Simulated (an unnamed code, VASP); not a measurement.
# Cross-check of BN between VASP and the unnamed code

Aim: how closely do two programs agree when they are given the same cell, functional and k mesh? The structure shown comes from an earlier run, which isn't shown and may have moved the atoms alone.

Main program and level: unnamed code; plane waves, with VASP 6.6.1 beside it; LDA.

## (1) Starting point

It takes space group P6_3/mmc (No. 194, hexagonal). Conventional cell: a = 2.489 Å, b = 2.489 Å, c = 6.488 Å, α = 90.00°, β = 90.00°, γ = 120.00°. Nearest to B lie 3 N at 1.44 Å. N has 3 B at 1.44 Å nearest. Farther neighbours and most contacts between anions are not listed.

## (2) the unnamed code: elastic constants, LDA

Unnamed-code runs on norm-conserving files, of PseudoDojo where its log says so.

Elastic constants are differences of stresses under small strains, so they test the stress and the mesh.

input.yaml reads:

```yaml
crystal:
  lattice:
    - [2.4891452805, 0.0, 0.0]
    - [-1.2445726405, 2.1556630464, 0.0]
    - [0.0, 0.0, 6.4880434113]
  atoms:
    - { symbol: B, position: [0.3333333333, 0.6666666667, 0.25] }
    - { symbol: B, position: [0.6666666667, 0.3333333333, 0.75] }
    - { symbol: "N", position: [0.3333333333, 0.6666666667, 0.75] }
    - { symbol: "N", position: [0.6666666667, 0.3333333333, 0.25] }
kpoints:
  mp_grid: { grid: [9, 9, 4] }
hamiltonian:
  xc: lda
  pseudopotentials: { kind: nc, accuracy: standard }
scf:
  occupations: { method: fixed }
output:
  forces: true
  stress: true
  eigenvalues: true
basis:
  ecutwfc: 1197.301
elastic:
  mode: relaxed_ion
```

The run is started by

```sh
$ dft run input.yaml --threads 8 --pin off --max-ram 16384MiB --backend cpu --events-out ev --progress --plain --runs-dir out
```

Log:

```text
Engine: dft, aarch64-unknown-linux-gnu
Pseudopotentials: kind: nc
Pseudopotential: B, nc, valence charge 3, recommended cutoff 1034.032677 eV (normal), B.nc.paw (PseudoDojo's, or run here from an input of PseudoDojo's; its table is named by hamiltonian.pseudopotentials.accuracy)
Pseudopotential: N, nc, valence charge 5, recommended cutoff 1142.878222 eV (normal), N.nc.paw (PseudoDojo's, or run here from an input of PseudoDojo's; its table is named by hamiltonian.pseudopotentials.accuracy)
Functional definition: SPW92
  exchange = slater_x
  correlation = pw_c
Crystal: 4 atoms, lattice volume = 34.813 Å³
Basis set: ecut = 1197.301 eV, 3235 PW (Γ)
Bands: 12, of which v1, the nominal top of the filled ones, is band 8 counted from 1 (7 counted from 0)
Symmetry: 24 space group operations
Space group: P63/mmc (ITA 194), of the structure as read, at distance tolerance 3.3e-5 Å
k-points: 36 of 324
Non-local potential: B, projectors of the file, l = 0: 2, l = 1: 2
Non-local potential: N, projectors of the file, l = 0: 2, l = 1: 2
Initial density: superposition of atomic densities (chi_scale 0.1, normalization cell, long waves kept (reshape's long-wave potential 0.01 eV rms))
Initial wavefunctions: pseudopotential atomic-orbital guess
Functional: x = slater, c = lda
SCF iter   1: F=—  HF=-733.523738 eV  |F-HF|=—  |Δ(HF+E_count)|=         —  Δρ=1.58e-1  dr2=8.24e0  ethr=3.10e-3  ⟨swp⟩=5.6  Hψ=2559  notcnv=0  defer=71
preconditioner: auto → none  [insulator: Δε(μ)=5.880 eV  Ē_g=17.214 eV  n_scr=4 (ndim 8)  ℏωp=25.2 eV  f_vac=0.000  ε∞_Penn≈3.1]
SCF iter   2: F=—  HF=-730.743522 eV  |F-HF|=—  |Δ(HF+E_count)|=    2.78e0  Δρ=6.92e-2  dr2=9.17e-1  ethr=3.10e-3  ⟨swp⟩=4.1  Hψ=1377  notcnv=0  defer=68
SCF iter   3: F=—  HF=-730.458990 eV  |F-HF|=—  |Δ(HF+E_count)|=   2.85e-1  Δρ=2.20e-2  dr2=9.83e-2  ethr=3.10e-3  ⟨swp⟩=3.2  Hψ=986  notcnv=0  defer=71
SCF iter   4: F=—  HF=-730.430559 eV  |F-HF|=—  |Δ(HF+E_count)|=   2.84e-2  Δρ=8.03e-3  dr2=1.23e-2  ethr=6.14e-4  ⟨swp⟩=2.2  Hψ=645  notcnv=0  defer=72
SCF iter   5: F=—  HF=-730.427296 eV  |F-HF|=—  |Δ(HF+E_count)|=   3.26e-3  Δρ=1.07e-3  dr2=2.19e-4  ethr=7.71e-5  ⟨swp⟩=3.5  Hψ=817  notcnv=0  defer=72
SCF iter   6: F=—  HF=-730.427247 eV  |F-HF|=—  |Δ(HF+E_count)|=   4.94e-5  Δρ=1.21e-4  dr2=2.94e-6  ethr=1.37e-6  ⟨swp⟩=2.2  Hψ=715  notcnv=0  defer=72
SCF iter   7: F=—  HF=-730.427247 eV  |F-HF|=—  |Δ(HF+E_count)|=   7.56e-8  Δρ=7.13e-6  dr2=6.59e-9  ethr=1.84e-8  ⟨swp⟩=2.3  Hψ=702  notcnv=0  defer=71
SCF iter   8: F=—  HF=-730.427148 eV  |F-HF|=—  |Δ(HF+E_count)|=   9.86e-5  Δρ=8.67e-7  dr2=1.25e-10  ethr=4.12e-11  ⟨swp⟩=2.4  Hψ=743  notcnv=0  defer=51
SCF iter   9: F=—  HF=-730.427148 eV  |F-HF|=—  |Δ(HF+E_count)|=  2.74e-11  Δρ=7.73e-8  dr2=7.73e-13  ethr=7.79e-13 (applied; sched 1.00e-12)  ⟨swp⟩=2.3  Hψ=717  notcnv=0  defer=51
SCF iter  10: F=-730.427148 eV  HF=-730.427148 eV  |F-HF|=0.00e0  |Δ(HF+E_count)|=  1.14e-13  Δρ=1.57e-8  dr2=2.63e-14  ethr=1.00e-12  ⟨swp⟩=9.4  Hψ=2879  notcnv=0
SCF 1 converged in 10 iterations: F = -730.427148 eV  dr2 = 2.63e-14
Crystal: 4 atoms, lattice volume = 34.674 Å³
Basis set: ecut = 1197.301 eV, 3203 PW (Γ)
Symmetry: 8 space group operations
k-points: 75 of 324
Initial density: handed on by an earlier stage of this run
Initial wavefunctions: pseudopotential atomic-orbital guess (no wavefunctions were taken with the density)
[...]
preconditioner: auto → none  [insulator: Δε(μ)=4.222 eV  Ē_g=15.879 eV  n_scr=4 (ndim 8)  ℏωp=25.2 eV  f_vac=0.008  ε∞_Penn≈3.5]
[...]
SCF 27 converged in 8 iterations: F = -730.427146 eV  dr2 = 6.07e-14
relax step   1: F+E_penalty+E_count = -730.42714574 eV  Δ(F+E_penalty+E_count) = +0.000e0 eV  max|allowed force component| = 3.975e-6 eV/Å  Δτ_max = 0.0000 Å  (8 SCF iters, accepted)
[...]
SCF 28 converged in 2 iterations: F = -730.427146 eV  dr2 = 1.29e-14
[...]
SCF iter   3: F=—  HF=-730.427239 eV  |F-HF|=—  |Δ(HF+E_count)|=   2.38e-5  Δρ=5.79e-5  dr2=3.15e-7  ethr=4.34e-7  ⟨swp⟩=2.2  Hψ=1892  notcnv=0  defer=148
SCF iter   4: F=—  HF=-730.427139 eV  |F-HF|=—  |Δ(HF+E_count)|=   1.01e-4  Δρ=1.73e-5  dr2=6.50e-8  ethr=1.97e-9  ⟨swp⟩=2.0  Hψ=1888  notcnv=0  defer=103
SCF iter   5: F=—  HF=-730.427139 eV  |F-HF|=—  |Δ(HF+E_count)|=   2.02e-8  Δρ=6.46e-6  dr2=8.19e-9  ethr=4.06e-10  ⟨swp⟩=2.1  Hψ=1798  notcnv=0  defer=103
SCF iter   6: F=—  HF=-730.427139 eV  |F-HF|=—  |Δ(HF+E_count)|=   2.99e-9  Δρ=7.72e-7  dr2=1.02e-10  ethr=5.12e-11  ⟨swp⟩=2.7  Hψ=1900  notcnv=0  defer=103
SCF iter   7: F=—  HF=-730.427139 eV  |F-HF|=—  |Δ(HF+E_count)|=  2.96e-11  Δρ=9.14e-8  dr2=3.75e-12  ethr=6.38e-13 (applied; sched 1.00e-12)  ⟨swp⟩=2.8  Hψ=1963  notcnv=0  defer=103
SCF iter   8: F=—  HF=-730.427139 eV  |F-HF|=—  |Δ(HF+E_count)|=  7.96e-13  Δρ=3.68e-8  dr2=3.51e-13  ethr=2.34e-14 (applied; sched 1.00e-12)  ⟨swp⟩=2.6  Hψ=1756  notcnv=0  defer=103
SCF iter   9: F=-730.427139 eV  HF=-730.427139 eV  |F-HF|=2.27e-13  |Δ(HF+E_count)|=  2.27e-13  Δρ=2.02e-8  dr2=3.30e-14  ethr=1.00e-12  ⟨swp⟩=5.0  Hψ=4383  notcnv=0
SCF 29 converged in 9 iterations: F = -730.427139 eV  dr2 = 3.30e-14
relax step   1: F+E_penalty+E_count = -730.42713862 eV  Δ(F+E_penalty+E_count) = +0.000e0 eV  max|allowed force component| = 1.619e-5 eV/Å  Δτ_max = 0.0000 Å  (9 SCF iters, accepted)
iter 1 solved again at ethr=1.00e-12 eV; its pass at ethr=3.10e-3 eV (dr2=1.91e-11 eV) is discarded
SCF iter   1: F=—  HF=-730.427139 eV  |F-HF|=—  |Δ(HF+E_count)|=         —  Δρ=2.05e-8  dr2=3.44e-14  ethr=1.00e-12  ⟨swp⟩=2.6  Hψ=6842  notcnv=0  defer=43
SCF iter   2: F=-730.427139 eV  HF=-730.427139 eV  |F-HF|=2.27e-13  |Δ(HF+E_count)|=  3.41e-13  Δρ=9.58e-9  dr2=4.33e-15  ethr=1.00e-12  ⟨swp⟩=5.0  Hψ=4316  notcnv=0
SCF 30 converged in 2 iterations: F = -730.427139 eV  dr2 = 4.33e-15
SCF converged after 10 iterations
Free energy (F): -730.427148 eV
Harris-Foulkes:  -730.427148 eV  (|F-HF|=0.00e0)
Internal energy: -730.427148 eV  (E = F + TS)
E sigma→0 (E₀):  -730.427148 eV
Fermi energy:    4.798959 eV
--- Per-component energies (eV) ---
  E_band       = -36.861166
  E_kinetic    = 513.844783
  E_local      = -645.584567  (includes V_loc(G=0)·N_el)
  E_nonlocal   = -64.091504
  E_hartree    = 213.186762
  E_xc         = -234.930291
  E_vxc        = -267.403402  (∫ρ·V_xc dr)
  E_ewald      = -512.852332
  E_smearing   = -0.000000  (= −TS)
  E_closure    = 0.000000  (closes the sum)
  Σ components = -730.427148   (vs F -730.427148, Δ=0.00e0)
--- Forces (eV/Å), atoms counted from 1 ---
  atom   1  B      0.00000000    -0.00000000     0.00000000
  atom   2  B     -0.00000000     0.00000000     0.00000000
  atom   3  N      0.00000000    -0.00000000     0.00000000
  atom   4  N     -0.00000000     0.00000000     0.00000000
  max |Σ_I F_I| component: 1.48e-16 eV/Å
--- Stress (GPa, compression-positive) ---
        0.000355      -0.000000       0.000000
       -0.000000       0.000355       0.000000
        0.000000       0.000000       0.000690
  P = ⅓ Tr σ = 0.0005 GPa (0.005 kbar)
--- Band table (eV; the first three rows and the last of 36) ---
  k-point 0: bands = [... 4 lower, 3.4760, 3.4760, 3.5218, 3.5218, 9.9449, 15.1642, 16.4765, 16.4765]
  k-point 1: bands = [... 4 lower, 3.4827, 3.4827, 3.5150, 3.5150, 10.7117, 14.3292, 16.4980, 16.4980]
  k-point 2: bands = [... 4 lower, 3.4988, 3.4988, 3.4988, 3.4988, 12.4931, 12.4931, 16.5507, 16.5507]
  k-point 35: bands = [... 4 lower, -2.2865, -2.2865, 4.7990, 4.7990, 9.3658, 9.3658, 16.5196, 16.5196]
--- Elastic constants: 3 strain directions × 4 members + reference (group order 24) ---
  dense FFT box of the reference and of every strained cell: 30×30×75
  strains applied: 11, 33, 23; error gains: componentwise 1.00 (the most a stress slope's error grows in a printed constant), spectral 1.41 (1 for all six strains in a standard setting)
  C = ∂σ_k/∂η_j (tension-positive GPa; Voigt order 11 22 33 23 13 12):
       917.250    213.977      2.437      0.000      0.000     -0.000
       213.977    917.250      2.437      0.000      0.000      0.000
         2.436      2.436     28.316      0.000      0.000     -0.000
         0.000      0.000      0.000      5.514      0.000      0.000
         0.000      0.000      0.000     -0.000      5.514      0.000
         0.000      0.000     -0.000      0.000      0.000    351.637
  reference stress σ⁰ (GPa):     -0.000     -0.000     -0.001     -0.000     -0.000      0.000
  C* (energy form; C + prestress term) asymmetry max|C*_kj − C*_jk| = 1.408e-3 GPa — a small one proves nothing (zero by symmetry where the batch's group is 432, −43m or m−3m); a large one is finite-difference/SCF noise where every solve meets its electron count
  moduli (Voigt/Reuss/Hill, GPa): K = 255.61/27.18/141.40   G = 182.13/12.01/97.07   E = 236.98   ν = 0.221
  mechanically stable: yes (min eigenvalue of sym C = 5.51 GPa)
  strain η (Voigt 11):  stress-route row diagonal C_11 = 917.25 GPa, energy-path curvature d²(F+E_count+ΔE)/dδ²/Ω₀ = 917.25 GPa
    cells at ±δ against ±2δ: C11 917.26 and 917.28 GPa, apart by 0.00 % of the column's largest entry
         δ    σ_11 (GPa)             F (eV)   n_scf  n_hpsi   n_pw
    -4.000e-3      -3.7079        -730.4255426       2   10126   3286   relax 4 steps, max|allowed force component| 1.32e-5 eV/Å
    -2.000e-3      -1.8445        -730.4267481       2   10174   3292   relax 3 steps, max|allowed force component| 1.38e-6 eV/Å
     2.000e-3       1.8246        -730.4267509       2   10084   3314   relax 3 steps, max|allowed force component| 3.40e-7 eV/Å
     4.000e-3       3.6304        -730.4255647       2   10152   3314   relax 3 steps, max|allowed force component| 1.28e-6 eV/Å
  strain η (Voigt 33):  stress-route row diagonal C_33 = 28.32 GPa, energy-path curvature d²(F+E_count+ΔE)/dδ²/Ω₀ = 28.32 GPa
    cells at ±δ against ±2δ: C33 28.32 and 28.33 GPa, apart by 0.04 % of the column's largest entry
         δ    σ_33 (GPa)             F (eV)   n_scf  n_hpsi   n_pw
    -4.000e-3      -0.1172        -730.4270977       7    9014   3294   relax 0 steps, max|allowed force component| 4.45e-16 eV/Å
    -2.000e-3      -0.0581        -730.4271356       2    5927   3302   relax 0 steps, max|allowed force component| 7.96e-16 eV/Å
     2.000e-3       0.0552        -730.4271361       2    5761   3306   relax 0 steps, max|allowed force component| 2.59e-16 eV/Å
     4.000e-3       0.1095        -730.4270999       5    7247   3312   relax 0 steps, max|allowed force component| 1.48e-16 eV/Å
  strain η (Voigt 23):  stress-route row diagonal C_44 = 5.51 GPa, energy-path curvature d²(F+E_count+ΔE)/dδ²/Ω₀ = 5.51 GPa
    cells at ±δ against ±2δ: C44 5.51 and 5.51 GPa, apart by 0.06 % of the column's largest entry
         δ    σ_23 (GPa)             F (eV)   n_scf  n_hpsi   n_pw
    -4.000e-3      -0.0220        -730.4271386       2   12813   3300   relax 1 steps, max|allowed force component| 1.62e-5 eV/Å
    -2.000e-3      -0.0110        -730.4271457       2   12955   3304   relax 1 steps, max|allowed force component| 3.97e-6 eV/Å
     2.000e-3       0.0110        -730.4271457       2   12945   3304   relax 1 steps, max|allowed force component| 3.97e-6 eV/Å
     4.000e-3       0.0220        -730.4271386       2   12828   3300   relax 1 steps, max|allowed force component| 1.62e-5 eV/Å
```

Run time: 17 s. Hardware: 8 threads of Arm Neoverse V2, shared host; peak memory 0.51 GiB.

The column dr2 measures how far the density is from self-consistency, as an energy; F and HF (Harris–Foulkes) agree once it is small.

(Part 1 of 2 ends here.)

[Lines on the potential files, build, host, timing and source positions are cut from VASP's logs without a mark.]

[Logs are printed without paths, hosts, clocks, repeated set-up lines and the standing remarks that a program may print on its own settings, such as how far it seeks lower states.]

[Hosts, paths, dates, database ids (printed as entryN), source tags and the programs' standing remarks are cut or masked in the printed files.]

[VASP runs that did not converge can be left out without a line of their own.]
